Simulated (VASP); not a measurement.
# Gap, carriers and strain in PbO, part 5 of 11

Wanted: where the band edges of PbO lie, how heavy the carriers are and how strain moves the gap. The start is a cell from a database of measured crystal structures.

VASP 6.6.1, plane waves and PAW; the level of theory is named at each step.

So far, least gap on mesh and path (eV): step 3 (bands on a dense mesh, LDA) 1.24; step 5 (bands with spin-orbit coupling, LDA, spin-orbit coupling) 1.22.

The database entry behind the starting cell differs from later determinations by our own check (an axis about 0.4 % long against later determinations), so it need not match the best structure at ambient conditions.

**7. Dielectric tensor, Born charges and zone-centre modes (continued)**

Level of this step: LDA; plane waves and PAW (Pb_d, O) (VASP).

OUTCAR, selected parts (step 7):

```text
   k-points           NKPTS =    105   k-points in BZ     NKDIM =    105   number of bands    NBANDS=     26

   NELECT =      40.0000    total number of electrons

  Total       -0.9968345     -0.9968345     -0.4724166      0.0000000     -0.0000000      0.0000000
  in kB      -20.0239673    -20.0239673     -9.4896946      0.0000000     -0.0000000      0.0000000
  external PRESSURE =     -16.5125431 kB  Pullay stress =       0.0000000 kB

 POSITION                                       TOTAL-FORCE (eV/Angst)
 -----------------------------------------------------------------------------------
      0.00000      1.99500      1.16911         0.000000      0.000000     -0.001191
      1.99500      0.00000      3.84089         0.000000      0.000000      0.001191
      0.00000      0.00000      0.00000         0.000000      0.000000      0.000000
      1.99500      1.99500      0.00000         0.000000     -0.000000      0.000000
 -----------------------------------------------------------------------------------
    total drift:                                0.000000      0.000000      0.000000

 MACROSCOPIC STATIC DIELECTRIC TENSOR (including local field effects in DFT)
 ------------------------------------------------------
           6.714748     0.000000     0.000000
           0.000000     6.714748    -0.000000
           0.000000     0.000000     6.121372
 ------------------------------------------------------

 PIEZOELECTRIC TENSOR (including local field effects)  for field in x, y, z        (C/m^2)
          XX          YY          ZZ          XY          YZ          ZX
  --------------------------------------------------------------------------------
  x     0.00000     0.00000     0.00000     0.00000     0.00000     0.00000
  y    -0.00000     0.00000     0.00000     0.00000     0.00000     0.00000
  z     0.00000     0.00000     0.00000     0.00000     0.00000     0.00000

 BORN EFFECTIVE CHARGES (including local field effects) (in |e|, cummulative output)
 ---------------------------------------------------------------------------------
 ion    1
    1     3.16005     0.00000     0.00000
    2     0.00000     3.16005     0.00000
    3     0.00000     0.00000     2.24233
 ion    2
    1     3.16005     0.00000     0.00000
    2     0.00000     3.16005     0.00000
    3     0.00000     0.00000     2.24233
 ion    3
    1    -3.16005     0.00000     0.00000
    2     0.00000    -3.16005     0.00000
    3     0.00000     0.00000    -2.24233
 ion    4
    1    -3.16005     0.00000    -0.00000
    2     0.00000    -3.16005     0.00000
    3     0.00000     0.00000    -2.24233

 Eigenvectors and eigenvalues of the dynamical matrix
 ----------------------------------------------------

   1 f  =   12.121598 THz    76.162248 2PiTHz  404.332993 cm-1    50.130879 meV
             X         Y         Z           dx          dy          dz
      0.000000  1.995000  1.169112     0.037832   -0.036896    0.000000
      1.995000  0.000000  3.840888    -0.037832    0.036896    0.000000
      0.000000  0.000000  0.000000     0.504808    0.492317   -0.000000
      1.995000  1.995000  0.000000    -0.504808   -0.492317   -0.000000

   2 f  =   12.121598 THz    76.162248 2PiTHz  404.332993 cm-1    50.130879 meV
             X         Y         Z           dx          dy          dz
      0.000000  1.995000  1.169112    -0.036896   -0.037832    0.000000
      1.995000  0.000000  3.840888     0.036896    0.037832    0.000000
      0.000000  0.000000  0.000000    -0.492317    0.504808    0.000000
      1.995000  1.995000  0.000000     0.492317   -0.504808   -0.000000

   3 f  =   11.757609 THz    73.875234 2PiTHz  392.191607 cm-1    48.625540 meV
             X         Y         Z           dx          dy          dz
      0.000000  1.995000  1.169112     0.000000   -0.000000   -0.189210
      1.995000  0.000000  3.840888    -0.000000    0.000000   -0.189210
      0.000000  0.000000  0.000000     0.000000    0.000000    0.681322
[...]
1.995000  0.000000  3.840888     0.111006    0.153907    0.000000
      0.000000  0.000000  0.000000    -0.398466   -0.552463    0.000000
      1.995000  1.995000  0.000000    -0.398466   -0.552463   -0.000000

   6 f  =    7.695273 THz    48.350825 2PiTHz  256.686672 cm-1    31.825077 meV
             X         Y         Z           dx          dy          dz
      0.000000  1.995000  1.169112     0.153907   -0.111006    0.000000
      1.995000  0.000000  3.840888     0.153907   -0.111006   -0.000000
      0.000000  0.000000  0.000000    -0.552463    0.398466   -0.000000
      1.995000  1.995000  0.000000    -0.552463    0.398466   -0.000000

   7 f  =    4.380752 THz    27.525074 2PiTHz  146.126145 cm-1    18.117325 meV
             X         Y         Z           dx          dy          dz
      0.000000  1.995000  1.169112     0.000000    0.000000    0.707107
      1.995000  0.000000  3.840888    -0.000000    0.000000   -0.707107
      0.000000  0.000000  0.000000     0.000000    0.000000    0.000000
      1.995000  1.995000  0.000000     0.000000   -0.000000   -0.000000

   8 f  =    2.532592 THz    15.912744 2PiTHz   84.478174 cm-1    10.473954 meV
             X         Y         Z           dx          dy          dz
      0.000000  1.995000  1.169112    -0.703027    0.054415    0.000000
      1.995000  0.000000  3.840888     0.703027   -0.054415   -0.000000
      0.000000  0.000000  0.000000     0.052688    0.004078   -0.000000
      1.995000  1.995000  0.000000    -0.052688   -0.004078   -0.000000

   9 f  =    2.532592 THz    15.912744 2PiTHz   84.478174 cm-1    10.473954 meV
             X         Y         Z           dx          dy          dz
      0.000000  1.995000  1.169112     0.054415    0.703027    0.000000
      1.995000  0.000000  3.840888    -0.054415   -0.703027    0.000000
      0.000000  0.000000  0.000000    -0.004078    0.052688    0.000000
      1.995000  1.995000  0.000000     0.004078   -0.052688    0.000000

  10 f/i=    0.001910 THz     0.011998 2PiTHz    0.063696 cm-1     0.007897 meV
             X         Y         Z           dx          dy          dz
      0.000000  1.995000  1.169112     0.000000   -0.000000    0.681322
      1.995000  0.000000  3.840888     0.000000   -0.000000    0.681322
      0.000000  0.000000  0.000000     0.000000   -0.000000    0.189210
      1.995000  1.995000  0.000000     0.000000   -0.000000    0.189210

  11 f/i=    0.004994 THz     0.031377 2PiTHz    0.166573 cm-1     0.020652 meV
             X         Y         Z           dx          dy          dz
      0.000000  1.995000  1.169112     0.120583   -0.670410   -0.000000
      1.995000  0.000000  3.840888     0.120583   -0.670410   -0.000000
      0.000000  0.000000  0.000000     0.033593   -0.186766   -0.000000
      1.995000  1.995000  0.000000     0.033593   -0.186766   -0.000000

  12 f/i=    0.004994 THz     0.031377 2PiTHz    0.166573 cm-1     0.020652 meV
             X         Y         Z           dx          dy          dz
      0.000000  1.995000  1.169112    -0.670410   -0.120583    0.000000
      1.995000  0.000000  3.840888    -0.670410   -0.120583    0.000000
      0.000000  0.000000  0.000000    -0.186766   -0.033593    0.000000
      1.995000  1.995000  0.000000    -0.186766   -0.033593    0.000000

 MACROSCOPIC STATIC DIELECTRIC TENSOR IONIC CONTRIBUTION
 ------------------------------------------------------
          12.563282     0.000000    -0.000000
           0.000000    12.563282    -0.000000
          -0.000000    -0.000000     2.717031
 ------------------------------------------------------

 ELASTIC MODULI CONTR FROM IONIC RELAXATION (kBar)
 Direction    XX          YY          ZZ          XY          YZ          ZX
 --------------------------------------------------------------------------------
 XX        -674.6607    -17.3495   -507.0065      0.0000      0.0000     -0.0000
 YY         -17.3495   -674.6607   -507.0065      0.0000      0.0000     -0.0000
 ZZ        -507.0065   -507.0065   -742.9243      0.0000      0.0000     -0.0000
 XY           0.0000      0.0000      0.0000      0.0000      0.0000      0.0000
 YZ           0.0000      0.0000      0.0000      0.0000   -255.2427     -0.0000
 ZX          -0.0000     -0.0000     -0.0000      0.0000     -0.0000   -335.9979
 --------------------------------------------------------------------------------

 PIEZOELECTRIC TENSOR IONIC CONTR  for field in x, y, z        (C/m^2)
          XX          YY          ZZ          XY          YZ          ZX
  --------------------------------------------------------------------------------
  x    -0.00000    -0.00000    -0.00000     0.00000    -0.00000    -0.00000
  y    -0.00000    -0.00000    -0.00000     0.00000    -0.00000     0.00000
  z     0.00000     0.00000     0.00000     0.00000     0.00000     0.00000

[... 9 parts as in an earlier step ...]

[... 1 further part left out ...]
```

Energies printed during the response cycles are not total energies of the cell. The dielectric response converges more slowly with the mesh than energies do, so tensor and charges may still move on a finer one.

This step gave:

```
bands                          : 26
irreducible k-points           : 105
pressure of the cell           : -1.651 GPa
largest force of the cell      : 0.001191 eV/Å
Fermi energy                   : 4.928 eV
least direct gap at k          : 0, 0, 0.25
gap on the k-mesh              : 1.242 eV
least direct gap on the k-mesh : 2.186 eV
```

Electronic dielectric tensor with local fields:

```
6.71 0.00 0.00
0.00 6.71 0.00
0.00 0.00 6.12
```

Ionic part of the static dielectric tensor:

```
12.56  0.00  0.00
 0.00 12.56  0.00
 0.00  0.00  2.72
```

Born effective charge (e), principal values of the symmetric part by kind of site:

```tsv
atom	atoms with these values	low	middle	high	mean
Pb1	2	2.24	3.16	3.16	2.85
O3	2	-3.16	-3.16	-2.24	-2.85
```

In full for O3:

```
-3.16  0.00  0.00
 0.00 -3.16  0.00
 0.00  0.00 -2.24
```

Infrared lines, with heights relative to the strongest:

```tsv
position (cm⁻¹)	lines merged	squared mode dipole, relative
84	2	0.0
146	1	0.0
257	2	100
348	1	0.0
392	1	25
404	2	0.0
```

Transverse limit, no LO-TO splitting. Modes at Γ, with each element's share of the kinetic energy:

```tsv
mode	frequency (cm⁻¹)	symmetry	IR	Pb %	O %
1	-0.2	acoustic	5.8e-7	93	7
2	-0.2	acoustic	5.8e-7	93	7
3	-0.1	acoustic	1.6e-8	93	7
4	84.5	Eg	0	99	1
5	84.5	Eg	0	99	1
6	146.1	A1g	0	100	0
7	256.7	Eu	1.3	7	93
8	256.7	Eu	1.3	7	93
9	347.8	Bg	0	0	100
10	392.2	A2u	0.68	7	93
11	404.3	Eg	0	1	99
12	404.3	Eg	0	1	99
```

Displacements in mode 5 (84.5 cm⁻¹), the largest set to 1:
```
Pb1 -1.00  0.08  0.00
Pb2  1.00 -0.08  0.00
O3   0.27  0.02  0.00
O4  -0.27 -0.02  0.00
```

Displacements in mode 11 (404.3 cm⁻¹), the largest set to 1:
```
Pb1 -0.02 -0.02  0.00
Pb2  0.02  0.02  0.00
O3  -0.98  1.00  0.00
O4   0.98 -1.00  0.00
```

**8. Bands on the mesh of the strain series**

The unstrained gap is taken on the mesh of the strained cells, so that mesh errors cancel.

The input, INCAR:

```
SYSTEM = PbO
PREC = Accurate
ENCUT = 520
EDIFF = 1E-06
NELM = 100
ISMEAR = 0
SIGMA = 0.02
LREAL = .FALSE.
ALGO = Normal
GGA = CA
NBANDS = 34
LORBIT = 11
LWAVE = .FALSE.
LCHARG = .FALSE.
KPAR = 4
ISIF = 2
```

The input, POSCAR:

```
PbO
1.0
    3.9900000000      0.0000000000      0.0000000000
    0.0000000000      3.9900000000      0.0000000000
    0.0000000000      0.0000000000      5.0100000000
Pb O
2 2
Direct
    0.0000000000      0.5000000000      0.2333557641
    0.5000000000      0.0000000000      0.7666442359
    0.0000000000      0.0000000000      0.0000000000
    0.5000000000      0.5000000000      0.0000000000
```

The input, KPOINTS:

```
Automatic mesh
0
Gamma
8 8 6
0 0 0
```

The input, KPOINTS_OPT:

```
Line mode
16
Line-mode
Reciprocal
  0.00000000   0.00000000   0.00000000 GAMMA
  0.00000000   0.50000000   0.00000000 X

  0.00000000   0.50000000   0.00000000 X
  0.50000000   0.50000000   0.00000000 M

  0.50000000   0.50000000   0.00000000 M
  0.00000000   0.00000000   0.00000000 GAMMA

  0.00000000   0.00000000   0.00000000 GAMMA
  0.00000000   0.00000000   0.50000000 Z

  0.00000000   0.00000000   0.50000000 Z
  0.00000000   0.50000000   0.50000000 R

  0.00000000   0.50000000   0.50000000 R
  0.50000000   0.50000000   0.50000000 A

  0.50000000   0.50000000   0.50000000 A
  0.00000000   0.00000000   0.50000000 Z

  0.00000000   0.50000000   0.00000000 X
  0.00000000   0.50000000   0.50000000 R

  0.50000000   0.50000000   0.00000000 M
  0.50000000   0.50000000   0.50000000 A
```

PAW data sets: Pb_d and O (LDA family, release 64).

Command:

```console
> mpirun -np 4 vasp_std
```

The log of the run:

```text
[... set-up lines as in an earlier step ...]
 entering main loop
       N       E                     dE             d eps       ncg     rms          rms(c)
DAV:   1     0.464180157895E+03    0.46418E+03   -0.18786E+04  4098   0.140E+03
DAV:   2     0.310093359279E+02   -0.43317E+03   -0.40458E+03  4144   0.396E+02
DAV:   3    -0.260900163721E+02   -0.57099E+02   -0.55300E+02  4946   0.156E+02
DAV:   4    -0.287292274792E+02   -0.26392E+01   -0.26297E+01  4902   0.346E+01
DAV:   5    -0.288172362820E+02   -0.88009E-01   -0.87983E-01  5448   0.676E+00    0.119E+01
DAV:   6    -0.246955993865E+02    0.41216E+01   -0.19824E+01  6198   0.325E+01    0.543E+00
DAV:   7    -0.244601443611E+02    0.23546E+00   -0.26279E+00  5060   0.100E+01    0.239E+00
DAV:   8    -0.243963500379E+02    0.63794E-01   -0.51007E-01  4750   0.378E+00    0.674E-01
DAV:   9    -0.243885837805E+02    0.77663E-02   -0.36087E-02  6516   0.135E+00    0.244E-01
DAV:  10    -0.243890878392E+02   -0.50406E-03   -0.93623E-03  5208   0.622E-01    0.847E-02
DAV:  11    -0.243888255455E+02    0.26229E-03   -0.14500E-03  6856   0.288E-01    0.501E-02
DAV:  12    -0.243887968830E+02    0.28663E-04   -0.14539E-04  6194   0.907E-02    0.203E-02
DAV:  13    -0.243887931557E+02    0.37273E-05   -0.37644E-05  4760   0.322E-02    0.360E-03
DAV:  14    -0.243887930617E+02    0.93928E-07   -0.12982E-06  3300   0.894E-03
   1 F= -.24388793E+02 E0= -.24388793E+02  d E =-.131901E-19
 Start KPOINTS_OPT (optional k-point list driver)
k-point batch [1-60\144]
       N       E                     dE             ncg
DAV:   1     0.134584625212E+05   -0.27376E+05     4088
DAV:   2    -0.117124120463E+05   -0.25171E+05     4168
DAV:   3    -0.148757209893E+05   -0.31633E+04     4866
DAV:   4    -0.150209030947E+05   -0.14518E+03     4918
DAV:   5    -0.150259027122E+05   -0.49996E+01     5656
DAV:   6    -0.150260810366E+05   -0.17832E+00     5446
DAV:   7    -0.150260869143E+05   -0.58778E-02     5782
DAV:   8    -0.150260869670E+05   -0.52655E-04     5134
DAV:   9    -0.150260869677E+05   -0.64639E-06     3472
[...]
k-point batch [121-144\144]
       N       E                     dE             ncg
DAV:   1     0.474374119825E+05   -0.27101E+05     1640
DAV:   2     0.375438245676E+05   -0.98936E+04     1656
DAV:   3     0.363014566482E+05   -0.12424E+04     1948
DAV:   4     0.362455880164E+05   -0.55869E+02     1920
DAV:   5     0.362436623638E+05   -0.19257E+01     2188
DAV:   6     0.362435813610E+05   -0.81003E-01     2126
DAV:   7     0.362435775797E+05   -0.37813E-02     2356
DAV:   8     0.362435775614E+05   -0.18256E-04     1970
DAV:   9     0.362435775611E+05   -0.35622E-06     1324
```

Run time: 2.2 min. Hardware: 4 MPI ranks of AMD EPYC 7R43, shared host; peak memory 1.2 GiB.

OUTCAR, selected parts (step 8):

```text
   k-points           NKPTS =     60   k-points in BZ     NKDIM =     60   number of bands    NBANDS=     34

   NELECT =      40.0000    total number of electrons

 E-fermi :   4.8965

 k-point     2 :       0.1250    0.0000    0.0000
  band No.  band energies     occupation
    ...
     16       0.4990      2.00000
     17       2.6638      2.00000
     18       2.9272      2.00000
     19       3.0624      2.00000
     20       4.7753      2.00000
     21       7.4818      0.00000
     22       9.2911      0.00000
     23      10.4817      0.00000
     24      10.5203      0.00000
     25      10.7505      0.00000
    ...

  Total       -0.9957151     -0.9957151     -0.4713917      0.0000000      0.0000000      0.0000000
  in kB      -20.0014815    -20.0014815     -9.4691067      0.0000000      0.0000000      0.0000000
  external PRESSURE =     -16.4906899 kB  Pullay stress =       0.0000000 kB

 POSITION                                       TOTAL-FORCE (eV/Angst)
 -----------------------------------------------------------------------------------
      0.00000      1.99500      1.16911        -0.000000      0.000000     -0.000587
      1.99500      0.00000      3.84089        -0.000000      0.000000      0.000587
      0.00000      0.00000      0.00000        -0.000000     -0.000000      0.000000
      1.99500      1.99500      0.00000         0.000000      0.000000      0.000000
 -----------------------------------------------------------------------------------
    total drift:                                0.000000      0.000000      0.000000

  FREE ENERGIE OF THE ION-ELECTRON SYSTEM (eV)
  ---------------------------------------------------
  free  energy   TOTEN  =       -24.3887930617 eV

  energy  without entropy=      -24.3887930617  energy(sigma->0) =      -24.38879306

[... 11 parts as in an earlier step ...]

[... 5 further parts left out ...]
```

This step gave:

```
SCF cycles                        : 14
bands                             : 34
irreducible k-points              : 60
free energy (TOTEN)               : -24.39 eV
Fermi energy                      : 4.896 eV
pressure                          : -1.649 GPa
least gap on mesh and path        : 1.242 eV
least direct gap on mesh and path : 2.166 eV
least direct gap at k             : 0, 0, 0.2
```

Electronic bands along the path, in eV, zero at the valence-band top; v1 is the highest filled band, c1 the lowest empty one:

```tsv
point	v4	v3	v2	v1	c1	c2	c3	c4
Γ	-1.74	-1.74	-1.71	-0.03	2.27	5.25	5.66	5.66
0.53 of the way	-2.56	-2.20	-2.02	-0.23	3.47	3.54	5.35	6.01
X	-3.10	-3.10	-1.62	-1.62	3.35	3.35	6.40	6.40
0.47 of the way	-2.25	-2.25	-1.46	-1.46	2.65	2.65	5.45	5.45
M	-1.60	-1.60	-1.10	-1.10	1.24	1.24	5.25	5.25
0.47 of the way	-2.84	-2.78	-1.30	-0.52	2.96	3.27	4.76	5.11
Γ	-1.74	-1.74	-1.71	-0.03	2.27	5.25	5.66	5.66
0.47 of the way	-1.75	-1.75	-1.73	-0.28	1.89	4.63	4.63	4.91
Z	-1.77	-1.77	-1.76	-0.87	1.73	3.99	3.99	4.17
0.53 of the way	-2.42	-2.22	-1.15	-0.87	2.27	3.04	4.70	6.61
R	-3.06	-3.06	-0.96	-0.96	3.04	3.04	6.29	6.29
0.47 of the way	-1.90	-1.90	-1.38	-1.38	3.38	3.38	4.68	4.68
A	-2.19	-2.19	-1.10	-1.10	3.50	3.50	4.67	4.67
0.53 of the way	-2.96	-1.53	-1.34	-0.97	2.34	3.59	3.77	6.57
Z	-1.77	-1.77	-1.76	-0.87	1.73	3.99	3.99	4.17
jump to X	-3.10	-3.10	-1.62	-1.62	3.35	3.35	6.40	6.40
0.47 of the way	-3.08	-3.08	-1.28	-1.28	3.21	3.21	6.49	6.49
R	-3.06	-3.06	-0.96	-0.96	3.04	3.04	6.29	6.29
jump to M	-1.60	-1.60	-1.10	-1.10	1.24	1.24	5.25	5.25
0.47 of the way	-1.88	-1.88	-1.10	-1.10	1.96	1.96	5.46	5.46
A	-2.19	-2.19	-1.10	-1.10	3.50	3.50	4.67	4.67
```

Of the projections kept (Pb, O), the largest for each band there; the rest of the weight can lie on other orbitals:

```tsv
point	v4	v3	v2	v1	c1	c2	c3	c4
Γ	O 0.90	O 0.90	O 0.93	O 0.61	Pb 0.82	Pb 0.93	Pb 0.64	Pb 0.64
X	O 0.80	O 0.80	O 0.60	O 0.60	Pb 0.58	Pb 0.58	Pb 0.56	Pb 0.56
M	Pb 0.57	Pb 0.57	O 0.97	O 0.97	Pb 0.83	Pb 0.83	Pb 0.87	Pb 0.87
Γ	O 0.90	O 0.90	O 0.93	O 0.61	Pb 0.82	Pb 0.93	Pb 0.64	Pb 0.64
Z	O 0.89	O 0.89	O 0.92	O 0.78	Pb 0.92	Pb 0.92	Pb 0.92	Pb 0.87
R	O 0.81	O 0.81	O 0.69	O 0.69	O 0.60	O 0.60	Pb 0.83	Pb 0.83
```

The value for the least gap on mesh and path stays at 1.24 eV, as in step 3 (changed since: k-mesh 8×8×6 and points per path segment 16).

(Part 5 of 11 ends here.)

[Lines on the potential files, build, host, timing and source positions are cut from VASP's logs without a mark.]

[Logs are printed without paths, hosts, clocks, repeated set-up lines and the standing remarks that a program may print on its own settings, such as how far it seeks lower states.]

[Hosts, paths, dates, database ids (printed as entryN), source tags and the programs' standing remarks are cut or masked in the printed files.]

[In band tables of VASP the shares of atoms and orbitals are scaled to a sum of 1 inside the atoms' spheres.]
